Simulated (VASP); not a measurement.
# NaMgF3 (Pm-3m) in VASP: a series of runs

The runs below take NaMgF3 through single point, with PBEsol+D3(BJ).

Everything below comes from runs of VASP 6.6.1. Logs are shortened: lines on timing, memory, paths and dates and some standing lists are left out, and cuts for length are marked.

**1. The cell of the first run**

It takes space group Pm-3m (No. 221, cubic). Conventional cell: a = 3.810 Å, b = 3.810 Å, c = 3.810 Å, α = 90.00°, β = 90.00°, γ = 90.00°. Na (site symmetry m-3m) has 12 F at 2.69 Å and 8 Mg at 3.30 Å within 3.6 Å. Within 2.5 Å of Mg (site symmetry m-3m) lie 6 F at 1.91 Å. F (site symmetry 4/mmm) has 2 Mg at 1.91 Å within 2.5 Å.

**2. Single point, PBEsol+D3(BJ)**

INCAR reads:

```
SYSTEM = NaMgF3
ALGO = Normal
EDIFF = 1E-6
ENCUT = 600
GGA = PS
GGA_COMPAT = .FALSE.
ISIF = 2
ISMEAR = 0
IVDW = 12
LASPH = .TRUE.
LCHARG = .FALSE.
LREAL = .FALSE.
LWAVE = .FALSE.
NBANDS = 23
NELM = 120
PREC = Accurate
SIGMA = 0.01
```

KPOINTS reads:

```
k-points
0
G
  5 5 5
  0 0 0
```

POSCAR reads:

```
NaMgF3
1.0
    3.8102923910      0.0000000000      0.0000000000
    0.0000000000      3.8102923910      0.0000000000
    0.0000000000      0.0000000000      3.8102923910
Na Mg F
1 1 3
Direct
    0.0000000000      0.0000000000      0.0000000000
    0.5000000000      0.5000000000      0.5000000000
    0.5000000000      0.5000000000      0.0000000000
    0.0000000000      0.5000000000      0.5000000000
    0.5000000000      0.0000000000      0.5000000000
```

Potentials or basis: VASP PAW PBE potentials, release 64 (Na_pv, Mg, F).

Launch:

```sh
$ cat potpaw_PBE.64/Na_pv/POTCAR potpaw_PBE.64/Mg/POTCAR potpaw_PBE.64/F/POTCAR > POTCAR
$ mpirun -np 1 vasp_std > vasp.out
```

OUTCAR:

```text
SYSTEM = NaMgF3
   EDIFF = 1E-6
   ENCUT = 600
   GGA = PS
   ISIF = 2
   ISMEAR = 0
   IVDW = 12
   LASPH = .TRUE.
   LREAL = .FALSE.
   NELM = 120
   PREC = Accurate
 IVDW          = 12

 ion  position               nearest neighbor table
   1  0.000  0.000  0.000-
   2  0.500  0.500  0.500-   3 1.91   4 1.91   5 1.91   3 1.91   5 1.91   4 1.91
   3  0.500  0.500  0.000-   2 1.91   2 1.91
   4  0.000  0.500  0.500-   2 1.91   2 1.91
   5  0.500  0.000  0.500-   2 1.91   2 1.91

  LATTYP: Found a simple cubic cell.
 ALAT       =     3.8102923910

  Lattice vectors:

 A1 = (   3.8102923910,   0.0000000000,   0.0000000000)
 A2 = (   0.0000000000,   3.8102923910,   0.0000000000)
 A3 = (   0.0000000000,   0.0000000000,   3.8102923910)

Analysis of symmetry for initial positions (statically):
=====================================================================
 Subroutine PRICEL returns:
 Original cell was already a primitive cell.

 Routine SETGRP: Setting up the symmetry group for a
 simple cubic supercell.

 Subroutine GETGRP returns: Found 48 space group operations
 (whereof 48 operations were pure point group operations)
 out of a pool of 48 trial point group operations.

The static configuration has the point symmetry O_h .

Analysis of symmetry for dynamics (positions and initial velocities):
=====================================================================
 Subroutine PRICEL returns:
 Original cell was already a primitive cell.

 Routine SETGRP: Setting up the symmetry group for a
 simple cubic supercell.

 Subroutine GETGRP returns: Found 48 space group operations
 (whereof 48 operations were pure point group operations)
 out of a pool of 48 trial point group operations.

The dynamic configuration has the point symmetry O_h .

 Subroutine INISYM returns: Found 48 space group operations
 (whereof 48 operations are pure point group operations),
 and found     1 'primitive' translations

----------------------------------------------------------------------------------------

                                     Primitive cell

  volume of cell :      55.3191

  direct lattice vectors                    reciprocal lattice vectors
     3.810292391  0.000000000  0.000000000     0.262447051  0.000000000  0.000000000
     0.000000000  3.810292391  0.000000000     0.000000000  0.262447051  0.000000000
     0.000000000  0.000000000  3.810292391     0.000000000  0.000000000  0.262447051

  length of vectors
     3.810292391  3.810292391  3.810292391     0.262447051  0.262447051  0.262447051

  position of ions in fractional coordinates (direct lattice)
     0.000000000  0.000000000  0.000000000
     0.500000000  0.500000000  0.500000000
     0.500000000  0.500000000  0.000000000
     0.000000000  0.500000000  0.500000000
     0.500000000  0.000000000  0.500000000

  ion indices of the primitive-cell ions
   primitive index   ion index
                 1           1
                 2           2
                 3           3
                 4           4
                 5           5

----------------------------------------------------------------------------------------

 KPOINTS: k-points

Automatic generation of k-mesh.
 Grid dimensions read from file:
 generate k-points for:    5    5    5

 Generating k-lattice:

  Cartesian coordinates                     Fractional coordinates (reciprocal lattice)
     0.052489410  0.000000000  0.000000000     0.200000000  0.000000000  0.000000000
     0.000000000  0.052489410  0.000000000     0.000000000  0.200000000  0.000000000
     0.000000000  0.000000000  0.052489410     0.000000000  0.000000000  0.200000000

  Length of vectors
     0.052489410  0.052489410  0.052489410

  Shift w.r.t. Gamma in fractional coordinates (k-lattice)
     0.000000000  0.000000000  0.000000000

 Subroutine IBZKPT returns following result:
 ===========================================

 Found     10 irreducible k-points:

 Following reciprocal coordinates:
            Coordinates               Weight
  0.000000  0.000000  0.000000      1.000000
  0.200000  0.000000  0.000000      6.000000
  0.400000  0.000000  0.000000      6.000000
  0.200000  0.200000  0.000000     12.000000
  0.400000  0.200000  0.000000     24.000000
  0.400000  0.400000  0.000000     12.000000
  0.200000  0.200000  0.200000      8.000000
  0.400000  0.200000  0.200000     24.000000
  0.400000  0.400000  0.200000     24.000000
  0.400000  0.400000  0.400000      8.000000
   k-points           NKPTS =     10   k-points in BZ     NKDIM =     10   number of bands    NBANDS=     23
   number of dos      NEDOS =    301   number of ions     NIONS =      5
   total plane-waves  NPLWV =  27000
   dimension x,y,z NGX =    30 NGY =   30 NGZ =   30
   dimension x,y,z NGXF=    60 NGYF=   60 NGZF=   60
   ions per type =               1   1   3
   NGX,Y,Z   is equivalent  to a cutoff of  13.09, 13.09, 13.09 a.u.
   NGXF,Y,Z  is equivalent  to a cutoff of  26.18, 26.18, 26.18 a.u.
 SYSTEM =  NaMgF3
   PREC   = accura    normal or accurate (medium, high low for compatibility)
   ISTART =      0    job   : 0-new  1-cont  2-samecut
   ICHARG =      2    charge: 1-file 2-atom 10-const
   ISPIN  =      1    spin polarized calculation?
   LNONCOLLINEAR =      F non collinear calculations
   LSORBIT =      F    spin-orbit coupling
   LASPH  =      T    aspherical Exc in radial PAW
   ENCUT  =  600.0 eV  44.10 Ry    6.64 a.u.   7.61  7.61  7.61*2*pi/ulx,y,z
   NELM   =    120;   NELMIN=  2; NELMDL= -5     # of ELM steps
   EDIFF  = 0.1E-05   stopping-criterion for ELM
   LREAL  =      F    real-space projection
   EDIFFG = 0.1E-04   stopping-criterion for IOM
   NSW    =      0    number of steps for IOM
   IBRION =     -1    ionic relax: 0-MD 1-quasi-New 2-CG
   NFREE  =      0    steps in history (QN), initial steepest desc. (CG)
   ISIF   =      2    stress and relaxation
   ISYM   =      2    0-nonsym 1-usesym 2-fastsym
   POTIM  = 0.5000    time-step for ionic-motion
   TEBEG  =    0.0;   TEEND  =   0.0 temperature during run
   PSTRESS=    0.0 pullay stress
   NELECT =      30.0000    total number of electrons
   NUPDOWN=      -1.0000    fix difference up-down
   EMIN   =  10.00;   EMAX   =-10.00  energy-range for DOS
   EFERMI =   0.00;   METHOD = LEGACY
   ISMEAR =     0;   SIGMA  =   0.01  broadening in eV -4-tet -1-fermi 0-gaus
   EFERMI_NEDOS =   21; number of points for ismear=-14 and -15
   IALGO  =     38    algorithm
   IMIX   =      4    mixing-type and parameters
     AMIX     =   0.40;   BMIX     =  1.00
     AMIX_MAG =   1.60;   BMIX_MAG =  1.00
  volume/ion in A,a.u.               =      11.06        74.66
  Fermi-wavevector in a.u.,A,eV,Ry     =   1.335028  2.522837 24.249650  1.782299
  Thomas-Fermi vector in A             =   2.463764
   LORBIT       =      0    0 simple, 1 ext, 2 COOP (PROOUT), +10 PAW based schemes
   GGA     = PS    functional components
   LHFCALC =     F    Hartree Fock is set to
   AEXX    =    0.0000 exact exchange contribution
   IVDW    =    12    specifies the selected vdW correction
   LEPSILON=     F    determine dielectric tensor
   LRPA    =     F    only Hartree local field effects (RPA)
 non-spin polarized calculation
 Gauss-broadening in eV      SIGMA  =   0.01
  energy-cutoff  :      600.00
  volume of cell :       55.32
 maximum number of plane-waves:      1861
   NGX = 15   NGY = 15   NGZ = 15

 number of electron      30.0000034 magnetization

 Free energy of the ion-electron system (eV)
  ---------------------------------------------------
  ext. energy  EPLUGINS =         0.00000000
  ---------------------------------------------------
  free energy    TOTEN  =       -24.94630351 eV

  energy without entropy =      -24.94630351  energy(sigma->0) =      -24.94630351

 E-fermi :  -1.1358     XC(G=0):  -9.8881

 val. band max:       -1.2285199822   @ k =   0.4000   0.4000   0.4000
 cond. band min:       5.1777738390   @ k =   0.0000   0.0000   0.0000
 fundamental gap:      6.4062938212
 Fermi energy:        -1.1358458225

 k-point     1 :       0.0000    0.0000    0.0000
  band No.  band energies     occupation
      1     -21.6852      2.00000
      2     -21.0169      2.00000
      3     -21.0169      2.00000
      4     -21.0169      2.00000
      5     -20.7001      2.00000
      6     -20.7001      2.00000
[... 15 lines left out ...]
     22      15.1772      0.00000
     23      15.3870      0.00000

 k-point     2 :       0.2000    0.0000    0.0000
  band No.  band energies     occupation
      1     -21.6372      2.00000
      2     -21.0211      2.00000
      3     -21.0160      2.00000
      4     -21.0160      2.00000
      5     -20.7263      2.00000
      6     -20.6958      2.00000
[... 15 lines left out ...]
     22      15.7481      0.00000
     23      15.9299      0.00000

 k-point     3 :       0.4000    0.0000    0.0000
  band No.  band energies     occupation
      1     -21.5603      2.00000
      2     -21.0146      2.00000
      3     -21.0146      2.00000
      4     -20.9910      2.00000
      5     -20.8049      2.00000
      6     -20.6889      2.00000
[... 15 lines left out ...]
     22      16.3324      0.00000
     23      16.3324      0.00000
[... 131 lines left out ...]
 k-point     9 :       0.4000    0.4000    0.2000
  band No.  band energies     occupation
      1     -21.2717      2.00000
      2     -21.1604      2.00000
      3     -21.0251      2.00000
      4     -20.9168      2.00000
      5     -20.8120      2.00000
      6     -20.7895      2.00000
[... 15 lines left out ...]
     22      15.2470      0.00000
     23      16.4758      0.00000

 k-point    10 :       0.4000    0.4000    0.4000
  band No.  band energies     occupation
      1     -21.1553      2.00000
      2     -21.0608      2.00000
      3     -21.0608      2.00000
      4     -20.8844      2.00000
      5     -20.8834      2.00000
      6     -20.8834      2.00000
[... 15 lines left out ...]
     22      13.9468      0.00000
     23      16.1180      0.00000

------------------------ aborting loop because EDIFF is reached ----------------------------------------

 Edisp (eV)   -0.69104

 E8    (eV) :    -0.4301

  FORCE on cell =-STRESS in cart. coord.  units (eV):
  Direction    XX          YY          ZZ          XY          YZ          ZX
  --------------------------------------------------------------------------------------
  -------------------------------------------------------------------------------------
  Total       1.31155     1.31155     1.31155    -0.00000    -0.00000     0.00000
  in kB      37.98568    37.98568    37.98568    -0.00000    -0.00000     0.00000
  external pressure =       37.99 kB  Pullay stress =        0.00 kB

 VOLUME and BASIS-vectors are now :
 -----------------------------------------------------------------------------
  energy-cutoff  :      600.00
  volume of cell :       55.32
      direct lattice vectors                 reciprocal lattice vectors
     3.810292391  0.000000000  0.000000000     0.262447051  0.000000000  0.000000000
     0.000000000  3.810292391  0.000000000     0.000000000  0.262447051  0.000000000
     0.000000000  0.000000000  3.810292391     0.000000000  0.000000000  0.262447051

 POSITION                                       TOTAL-FORCE (eV/Angst)
 -----------------------------------------------------------------------------------
      0.00000      0.00000      0.00000         0.000000      0.000000      0.000000
      1.90515      1.90515      1.90515         0.000000      0.000000      0.000000
      1.90515      1.90515      0.00000         0.000000      0.000000      0.000000
      0.00000      1.90515      1.90515         0.000000      0.000000      0.000000
      1.90515      0.00000      1.90515         0.000000      0.000000      0.000000
 -----------------------------------------------------------------------------------
    total drift:                                0.000000      0.000000     -0.000000

  FREE ENERGIE OF THE ION-ELECTRON SYSTEM (eV)
  ---------------------------------------------------
  free  energy   TOTEN  =       -25.6373413321 eV

  energy  without entropy=      -25.6373413321  energy(sigma->0) =      -25.63734133
```

Wall time 11 s (1 thread of AMD EPYC 7R43 (Zen 3), shared host); peak memory 0.15 GiB.

Results:

```
Free energy                : -25.6373 eV
Pressure                   : 3.8 GPa
Band gap on the k mesh     : 6.41 eV (least direct gap 6.81 eV)
Dispersion energy per atom : -0.138 eV
```

Levels at points of the mesh, in eV from the valence-band top:
```csv
k point,band 13,band 14,band 15,band 16,band 17,band 18
"(0.00, 0.00, 0.00)",-0.40,-0.40,-0.40,6.41,13.85,13.85
```

Caveat: three body term missing; the cell stands under pressure; the PAW data sets were made with another functional, which shifts forces and pressure a little; an odd mesh through Γ misses points on the zone boundary, where band edges can lie. As with any semilocal functional, this PBEsol gap is likely too small.

**3. Single point, PBEsol+D3(BJ)**

This run uses another cell than the first one, of 11.41 Å³/atom.

INCAR is that of step 2.

KPOINTS is that of step 2.

POSCAR, as its differences from that of step 2:

```diff
@@ -2,5 +2,5 @@
 1.0
-    3.8102923910      0.0000000000      0.0000000000
-    0.0000000000      3.8102923910      0.0000000000
-    0.0000000000      0.0000000000      3.8102923910
+    3.8499857934      0.0000000000      0.0000000000
+    0.0000000000      3.8499857934      0.0000000000
+    0.0000000000      0.0000000000      3.8499857934
 Na Mg F
```

Potentials or basis: VASP PAW PBE potentials, release 64 (Na_pv, Mg, F).

Launch:

```sh
$ cat potpaw_PBE.64/Na_pv/POTCAR potpaw_PBE.64/Mg/POTCAR potpaw_PBE.64/F/POTCAR > POTCAR
$ mpirun -np 1 vasp_std > vasp.out
```

Run time: 17 s. Hardware: 1 thread of AMD EPYC 7R43 (Zen 3), shared host; peak memory 0.16 GiB.

It converged, with:

- Free energy: -25.6691 eV
- Pressure: 0.9 GPa
- Band gap on the k mesh: 6.25 eV (least direct gap 6.65 eV)
- Dispersion energy per atom: -0.134 eV

Levels at points of the mesh, in eV from the valence-band top:
| k point | band 11 | band 12 | band 13 | band 14 | band 15 | band 16 | band 17 | band 18 | band 19 | band 20 |
| --- | --- | --- | --- | --- | --- | --- | --- | --- | --- | --- |
| (0.00, 0.00, 0.00) | -0.65 | -0.65 | -0.40 | -0.40 | -0.40 | 6.25 | 13.73 | 13.73 | 14.19 | 16.08 |

Caveat: three body term missing; the PAW data sets were made with another functional, which shifts forces and pressure a little; an odd mesh through Γ misses points on the zone boundary, where band edges can lie.

**4. Single point, PBEsol+D3(BJ)**

This run uses another cell than the first one, of 11.76 Å³/atom.

INCAR reads:

```
PREC = Accurate
ENCUT = 600
EDIFF = 1E-6
ISMEAR = 0
SIGMA = 0.01
LREAL = F
LASPH = T
NELM = 120
ALGO = Normal
ISIF = 2
LWAVE = F
LCHARG = F
GGA = PS
IVDW = 12
NBANDS = 23
GGA_COMPAT = F
```

KPOINTS reads:

```
Automatic mesh
0
Gamma
  5 5 5
```

POSCAR, as its differences from that of step 3:

```diff
@@ -2,5 +2,5 @@
 1.0
-    3.8499857934      0.0000000000      0.0000000000
-    0.0000000000      3.8499857934      0.0000000000
-    0.0000000000      0.0000000000      3.8499857934
+    3.8888771710      0.0000000000      0.0000000000
+    0.0000000000      3.8888771710      0.0000000000
+    0.0000000000      0.0000000000      3.8888771710
 Na Mg F
```

Launch:

```sh
$ cat potpaw_PBE.64/Na_pv/POTCAR potpaw_PBE.64/Mg/POTCAR potpaw_PBE.64/F/POTCAR > POTCAR
$ mpirun -np 1 vasp_std > vasp.out
```

Wall time 19 s (1 thread of AMD EPYC 7R43 (Zen 3), shared host); peak memory 0.16 GiB.

It converged, with:

* Free energy: -25.6713 eV
* Pressure: -1.5 GPa
* Band gap on the k mesh: 6.11 eV (least direct gap 6.50 eV)
* Dispersion energy per atom: -0.130 eV

Levels at points of the mesh, in eV from the valence-band top:
```tsv
k point	band 11	band 12	band 13	band 14	band 15	band 16	band 17	band 18	band 19	band 20
(0.00, 0.00, 0.00)	-0.62	-0.62	-0.39	-0.39	-0.39	6.11	13.61	13.61	13.80	15.78
```

Caveat: three body term missing; the PAW data sets were made with another functional, which shifts forces and pressure a little; an odd mesh through Γ misses points on the zone boundary, where band edges can lie.

(Continued in part 2 of 2.)
